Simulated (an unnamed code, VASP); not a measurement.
# Cross-check of ScAl3 between VASP and the unnamed code, part 2 of 2

One calculation is typed for both programs; each brings its own data sets. How far apart do they land? The cell is taken from a series of runs on this material, whose earlier steps may have relaxed, scaled, displaced or heated it; both programs get it as it stands.

VASP 6.6.1 and the unnamed code.

So far: Starting point; VASP: zone-centre phonons, PBEsol.

### Step 3. The unnamed code: zone-centre phonons, PBEsol

Level of this step: the unnamed code beside VASP: Kohn-Sham DFT, plane waves, PBEsol (unnamed code).

The unnamed code runs on its PAW soft_1 files.

The same cell, functional, mesh and smearing now go to the unnamed code, which takes its cutoff from its data sets.

input.yaml

```yaml
crystal:
  lattice:
    - [4.1112813269, 0.0, 0.0]
    - [0.0, 4.1112813269, 0.0]
    - [0.0, 0.0, 4.1112813269]
  atoms:
    - { symbol: Sc, position: [0.0, 0.0, 0.0] }
    - { symbol: Al, position: [0.5, 0.0, 0.5] }
    - { symbol: Al, position: [0.0, 0.5, 0.5] }
    - { symbol: Al, position: [0.5, 0.5, 0.0] }
kpoints:
  mp_grid: { grid: [10, 10, 10] }
hamiltonian:
  xc: pbesol
  pseudopotentials: { kind: paw, paw: { folder: soft_1 }, xc_functional: pbe }
scf:
  occupations: { method: methfessel_paxton, width: 0.2 }
  lower_state_search: "off"
output:
  eigenvalues: true
phonons:
  method: dfpt
  qmesh: [2, 2, 2]
  temperatures: { t_max: 1000, t_step: 50 }
  qpath:
    path:
      - [[0.0, 0.0, 0.0], [0.0, 0.5, 0.0], [0.5, 0.5, 0.0], [0.0, 0.0, 0.0], [0.5, 0.5, 0.5], [0.0, 0.5, 0.0]]
      - [[0.5, 0.5, 0.5], [0.5, 0.5, 0.0]]
    npoints: 10
```

Run with:

```sh
$ dft run input.yaml --threads 8 --pin off --max-ram 16384MiB --backend cpu --events-out ev --progress --plain --runs-dir out
```

Numbers of over 12 decimals in the logs are rounded to 6 here.

What it wrote:

```text
Engine: dft, aarch64-unknown-linux-gnu
Pseudopotentials: kind: paw
Pseudopotential: Sc, paw, valence charge 11, recommended cutoff 420 eV (normal), soft_1/Sc.paw
Pseudopotential: Al, paw, valence charge 3, recommended cutoff 420 eV (normal), soft_1/Al.paw
Functional definition: PBEsol
  exchange = pbesol_x
  correlation = pbesol_c
Crystal: 4 atoms, lattice volume = 69.491 Å³
Basis set: ecut = 420 eV, 1357 PW (Γ), exchange–correlation on 60×60×60 points (8 copies of the dense FFT grid, shifted against one another)
Bands: 14, of which v1, the nominal top of the filled ones, is band 10 counted from 1 (9 counted from 0)
Symmetry: 48 space group operations
k-points: 56 of 1000
Non-local potential: Sc, projectors of the file, l = 0: 3, l = 1: 2, l = 2: 3, l = 3: 1
Non-local potential: Al, projectors of the file, l = 0: 2, l = 1: 2, l = 2: 1
PAW form: soft (Blöchl's): semilocal exchange-correlation on the pseudo side does not see the compensation charge
PAW frozen core: Sc, regenerated for the run's functional, and the local potential with it (the file was generated under x = pbe(κ = 0.804, μ = 0.219515), c = pbe(β = 0.066725))
PAW frozen core: Al, regenerated for the run's functional, and the local potential with it (the file was generated under x = pbe(κ = 0.804, μ = 0.219515), c = pbe(β = 0.066725))
PAW one-centre angular grid: Sc, 590 points (default); XC on 64 Gauss nodes
PAW one-centre angular grid: Al, 110 points (default); XC on 64 Gauss nodes
Initial density: superposition of atomic densities (chi_scale 0.1, normalization cell, long waves kept (reshape's long-wave potential 0.00 eV rms))
Initial wavefunctions: pseudopotential atomic-orbital guess
Functional: x = pbesol(κ = 0.804, μ = 0.123457), c = pbesol(β = 0.046)
SCF iter   1: F=—  HF=-3687.232443 eV  |F-HF|=—  |Δ(HF+E_count)|=         —  Δρ=2.56e-2  dr2=9.04e-1  ethr=3.10e-3  ⟨swp⟩=5.2  Hψ=4090  notcnv=0
preconditioner: auto → Kerker (q_TF=auto, 2.217 Å⁻¹)  [metal: Δε(μ)=0.045 eV  Ē_g=5.373 eV  σ=0.200 eV  W_gap=0.19  n_scr=18 (ndim 8)  ℏωp=15.4 eV  f_vac=0.000  D(μ)=1.10/eV (n_scr^D=6)]
SCF iter   2: F=—  HF=-3687.030567 eV  |F-HF|=—  |Δ(HF+E_count)|=   2.02e-1  S|Δr|=    0.00e0  Δρ=1.65e-2  dr2=2.95e-1  ethr=3.10e-3  ⟨swp⟩=2.0  Hψ=1349  notcnv=0
SCF iter   3: F=—  HF=-3686.900319 eV  |F-HF|=—  |Δ(HF+E_count)|=   1.30e-1  S|Δr|=    0.00e0  Δρ=5.41e-3  dr2=3.40e-2  ethr=1.48e-3  ⟨swp⟩=2.9  Hψ=1470  notcnv=0
SCF iter   4: F=—  HF=-3686.890484 eV  |F-HF|=—  |Δ(HF+E_count)|=   9.84e-3  S|Δr|=    0.00e0  Δρ=9.32e-4  dr2=3.96e-4  ethr=1.70e-4  ⟨swp⟩=2.2  Hψ=1087  notcnv=0
SCF iter   5: F=—  HF=-3686.890378 eV  |F-HF|=—  |Δ(HF+E_count)|=   1.06e-4  S|Δr|=    0.00e0  Δρ=1.18e-4  dr2=1.01e-5  ethr=1.98e-6  ⟨swp⟩=2.5  Hψ=1131  notcnv=0
SCF iter   6: F=—  HF=-3686.890380 eV  |F-HF|=—  |Δ(HF+E_count)|=   1.81e-6  S|Δr|=    0.00e0  Δρ=1.79e-5  dr2=2.28e-7  ethr=5.04e-8  ⟨swp⟩=2.1  Hψ=981  notcnv=0
SCF iter   7: F=—  HF=-3686.890379 eV  |F-HF|=—  |Δ(HF+E_count)|=   7.87e-7  S|Δr|=    0.00e0  Δρ=2.12e-6  dr2=2.31e-9  ethr=1.14e-9  ⟨swp⟩=2.4  Hψ=1142  notcnv=0
SCF iter   8: F=—  HF=-3686.890379 eV  |F-HF|=—  |Δ(HF+E_count)|=  1.25e-10  S|Δr|=    0.00e0  Δρ=2.10e-7  dr2=3.06e-11  ethr=1.16e-11  ⟨swp⟩=2.7  Hψ=1288  notcnv=0
SCF iter   9: F=-3686.890379 eV  HF=-3686.890379 eV  |F-HF|=4.55e-13  |Δ(HF+E_count)|=  5.46e-12  S|Δr|=    0.00e0  Δρ=2.48e-8  dr2=4.95e-13  ethr=1.00e-12  ⟨swp⟩=4.4  Hψ=2759  notcnv=0
SCF 1 converged in 9 iterations: F = -3686.890379 eV  dr2 = 4.95e-13
  greatest PAW one-centre occupation: 0.998 electrons in one spin orbital (limit 2), on the Sc atom at site 0 (counted from 0), in its partial waves of l = 0
Initial density: read from a saved state, or passed on in memory by an earlier SCF of this step, an earlier step, the calling program or the single point that the run made first
iter 1 solved again at ethr=8.29e-8 eV; its pass at ethr=3.10e-3 eV (dr2=1.66e-5 eV) is discarded
SCF iter   1: F=—  HF=-3686.890379 eV  |F-HF|=—  |Δ(HF+E_count)|=         —  Δρ=1.29e-7  dr2=1.45e-11  ethr=8.29e-8  ⟨swp⟩=2.9  Hψ=6333  notcnv=0
eigensolver tolerance schedule: the retry pair's looser diagonalisation over-reported the residual by 1139926.67 of it (diagonalisation noise at an unbounded share of the residual, at the tolerance the schedule requests for it); recorded, not acted on — ethr = c·dr2/N_el stays at c = 1.0e-1
preconditioner: auto → Kerker (q_TF=auto, 2.217 Å⁻¹)  [metal: Δε(μ)=0.061 eV  Ē_g=5.516 eV  σ=0.200 eV  W_gap=0.25  n_scr=18 (ndim 8)  ℏωp=15.4 eV  f_vac=0.000  D(μ)=1.42/eV (n_scr^D=6)]
SCF iter   2: F=—  HF=-3686.890379 eV  |F-HF|=—  |Δ(HF+E_count)|=   4.74e-7  S|Δr|=    0.00e0  Δρ=8.21e-8  dr2=6.79e-12  ethr=1.00e-12  ⟨swp⟩=1.9  Hψ=2801  notcnv=0
SCF iter   3: F=-3686.890379 eV  HF=-3686.890379 eV  |F-HF|=4.55e-13  |Δ(HF+E_count)|=  9.09e-13  S|Δr|=    0.00e0  Δρ=4.19e-8  dr2=1.53e-12  ethr=1.00e-12  ⟨swp⟩=1.0  Hψ=1792  notcnv=0
SCF 2 converged in 3 iterations: F = -3686.890379 eV  dr2 = 1.53e-12
phonons: the bands overlap, so this run is a metal and interpolates without the dipole-dipole term. If the crystal is really an insulator or semiconductor, its LO-TO splitting is missing
NSCF: frozen V_eff on 56 k-points
NSCF: frozen V_eff on 216 k-points
DFPT response loops at q = (0, 0, 0) (fractional): preconditioner auto → Kerker (q_TF=auto, 2.217 Å⁻¹) (partly filled bands, converged f_vac=0.000); β = 1.00, the filter's whole step (`scf.mixing.beta` (0.50) is not read by the response loops under this deck's `scf.mixing.preconditioner`; to damp them name `kerker` or `kerker_dos`, under which they read `scf.mixing.beta`, and type it under 1.00, their step now; both keys bind the ground state too); Broyden in place of MSR1
NSCF: frozen V_eff on 432 k-points
DFPT response loops at q = (0, 0, -0.5) (fractional): mixed as the last ones told, above
NSCF: frozen V_eff on 432 k-points
DFPT response loops at q = (0, -0.5, -0.5) (fractional): mixed as the last ones told, above
NSCF: frozen V_eff on 432 k-points
DFPT response loops at q = (-0.5, -0.5, -0.5) (fractional): mixed as the last ones told, above
SCF converged after 9 iterations
Stability not checked: this state was not tested for a lower state beside it, because cold or Methfessel-Paxton smearing, or corrected tetrahedra, fill the levels in a way that the test cannot read (fill_not_monotonic; see scf.lower_state_search)
Free energy (F): -3686.890379 eV
Harris-Foulkes:  -3686.890379 eV  (|F-HF|=4.55e-13)
Internal energy: -3686.890907 eV  (E = F + TS)
E sigma→0 (E₀):  -3686.890511 eV
Entropy (-TS):   0.000527 eV (0.132 meV/atom)
Fermi energy:    8.943671 eV
--- Per-component energies (eV) ---
  E_band       = -130.140948
  E_kinetic    = 277.846454
  E_local      = -1016.915610  (includes V_loc(G=0)·N_el)
  E_nonlocal   = 173.765183
  E_hartree    = 406.517793
  E_xc         = -198.265889
  E_vxc        = -194.425922  (∫ρ·V_xc dr)
  E_paw        = -2337.572958  (= ΣΔE_a)
  E_vpaw       = -183.446668  (= ΣTr[D̂ρ^β])
  E_aug_tail   = 0.000025  (compensation charges beyond the density's cutoff)
  E_ewald      = -992.452348
  E_core_change = 0.186442  (= ΣΔE_core)
  E_smearing   = 0.000527  (= −TS)
  E_closure    = 0.000000  (closes the sum)
  Σ components = -3686.890379   (vs F -3686.890379, Δ=0.00e0)
--- Band table (eV; the first three rows and the last of 56) ---
  k-point 0: bands = [... 6 lower, 6.3270, 7.1388, 7.1388, 7.1388, 10.1527, 10.2201, 10.2201, 10.2201]
  k-point 1: bands = [... 6 lower, 6.3992, 7.1512, 7.1512, 7.6580, 10.1649, 10.1649, 10.2483, 10.5350]
  k-point 2: bands = [... 6 lower, 6.6099, 7.1821, 7.1821, 8.2821, 10.0484, 10.0484, 10.3247, 11.3236]
  k-point 55: bands = [... 6 lower, 4.1710, 4.5238, 6.0054, 6.0054, 6.0054, 9.8067, 11.4900, 11.4900]
--- Phonons (Γ-DFPT): 3 representative perturbations + reference (Σ response iterations 9) ---
  ASR residual: 1.043e-5 → 0.000e0 eV/Å²; symmetrization residual: 2.654e-6 eV/Å²
  ASR residual per site (eV/Å²): 8.35e-6 1.04e-5 1.04e-5 1.04e-5
  Γ frequencies (cm⁻¹): 0.00 0.00 0.00 231.64 231.64 231.64 248.06 248.06 248.06 321.21 321.21 321.21
--- Phonons (arbitrary-q DFPT): 4 irreducible q on the 2×2×2 mesh ---
  q = [0.0000, 0.0000, 0.0000] (star 1, of the zone-centre solve; hermiticity 5.88e-7, symmetrization 4.45e-12): -0.00 -0.00 0.00 231.64 231.64 231.64 248.06 248.06 248.06 321.21 321.21 321.21
  q = [0.0000, 0.0000, -0.5000] (star 3, 7 solved perturbations in 1332 linear systems a pass and spin channel, the states on 216 of 1000 k-point pairs; hermiticity 5.33e-7, symmetrization 6.13e-13): 169.12 169.12 180.68 180.68 220.72 228.94 258.64 267.26 273.37 273.37 299.49 299.49
  q = [0.0000, -0.5000, -0.5000] (star 3, 7 solved perturbations in 1332 linear systems a pass and spin channel, the states on 216 of 1000 k-point pairs; hermiticity 7.41e-7, symmetrization 5.28e-14): 164.06 180.37 180.37 217.41 220.11 236.16 240.28 240.28 247.41 293.92 298.80 298.80
  q = [-0.5000, -0.5000, -0.5000] (star 1, 3 solved perturbations in 468 linear systems a pass and spin channel, the states on 216 of 1000 k-point pairs; hermiticity 5.16e-7, symmetrization 2.62e-12): 144.01 144.01 176.23 176.23 176.23 227.74 227.74 227.74 269.95 328.21 328.21 328.21
  sum rule: each row above includes the acoustic sum rule's correction from the zone centre's row sums; it moved no ω² by more than (0.32 cm⁻¹)²
  mesh force constants: q→R imaginary residual 1.14e-17; ASR residual 1.043e-5 → 0.000e0 eV/Å²; symmetrization residual 6.217e-15 eV/Å²
  interpolated dispersion: 62 rows × 12 modes
  density of states and harmonic sums: on the 16×16×16 q-mesh, interpolated from the force constants of a 2×2×2 supercell (no non-analytic term)
  largest difference from the sums on the solved wave vectors: F 7.34e-2 eV, S 1.06e-4 and C_V 3.23e-5 eV/K
  zero-point energy: 0.172468 eV/cell   skipped modes (ω ≤ 0): 3   left out of the sums: 6.10e-5 of the cell's modes: C_V's classical limit lies that fraction below 3 k_B per atom; for a crystal, a wire or a layer, F and S can be off by more, and a phonons.interpolated_qmesh denser along its periods is the remedy for the sampling
```

Elapsed: 58 s, on 8 threads of Arm Neoverse V1, shared host; peak memory 0.87 GiB.

In the SCF lines HF is the Harris–Foulkes energy and dr2 the Hartree energy of the density residual, in eV; the loop may stop once dr2 is under the threshold and the program's other checks hold. Hψ counts applications of the Hamiltonian.

### Step 4. Comparison

Known differences besides the potentials themselves: VASP's run holds the zone centre alone; the cutoff is 420 eV in the unnamed code and 500 eV in VASP; the unnamed code makes its cores anew for this functional, VASP keeps those of its PBE data sets. Total energies have different zeros and are not compared.

Both answers:

| quantity | unnamed code | VASP | difference |
| --- | --- | --- | --- |
| optical mode 1 to 3 (cm⁻¹) | 231.6 | 232.1 | -0.19 % |
| optical mode 4 to 6 (cm⁻¹) | 248.1 | 248.8 | -0.30 % |
| optical mode 7 to 9 (cm⁻¹) | 321.2 | 322.2 | -0.32 % |

Modes are paired by rising frequency, not by their patterns, so a pair may set unlike modes beside each other; they are those without the splitting of longitudinal modes.

### Step 5. Outcome

```json
{
  "r.m.s. difference of the optical zone-centre modes, each program's sorted by frequency (zone-centre phonons, PBEsol)": "0.77 cm⁻¹"
}
```

What this shows: The r.m.s. difference of the optical zone-centre modes, each program's sorted by frequency is 0.77 cm⁻¹ (zone-centre phonons, PBEsol). Such differences can come from data sets, numerical settings and the points named under the comparisons, not from the functional's error against experiment.

[Lines on the potential files, build, host, timing and source positions are cut from VASP's logs without a mark.]

[Logs are printed without paths, hosts, clocks, repeated set-up lines and the standing remarks that a program may print on its own settings, such as how far it seeks lower states.]

[Hosts, paths, dates, database ids (printed as entryN), source tags and the programs' standing remarks are cut or masked in the printed files.]

[VASP runs that did not converge can be left out without a line of their own.]
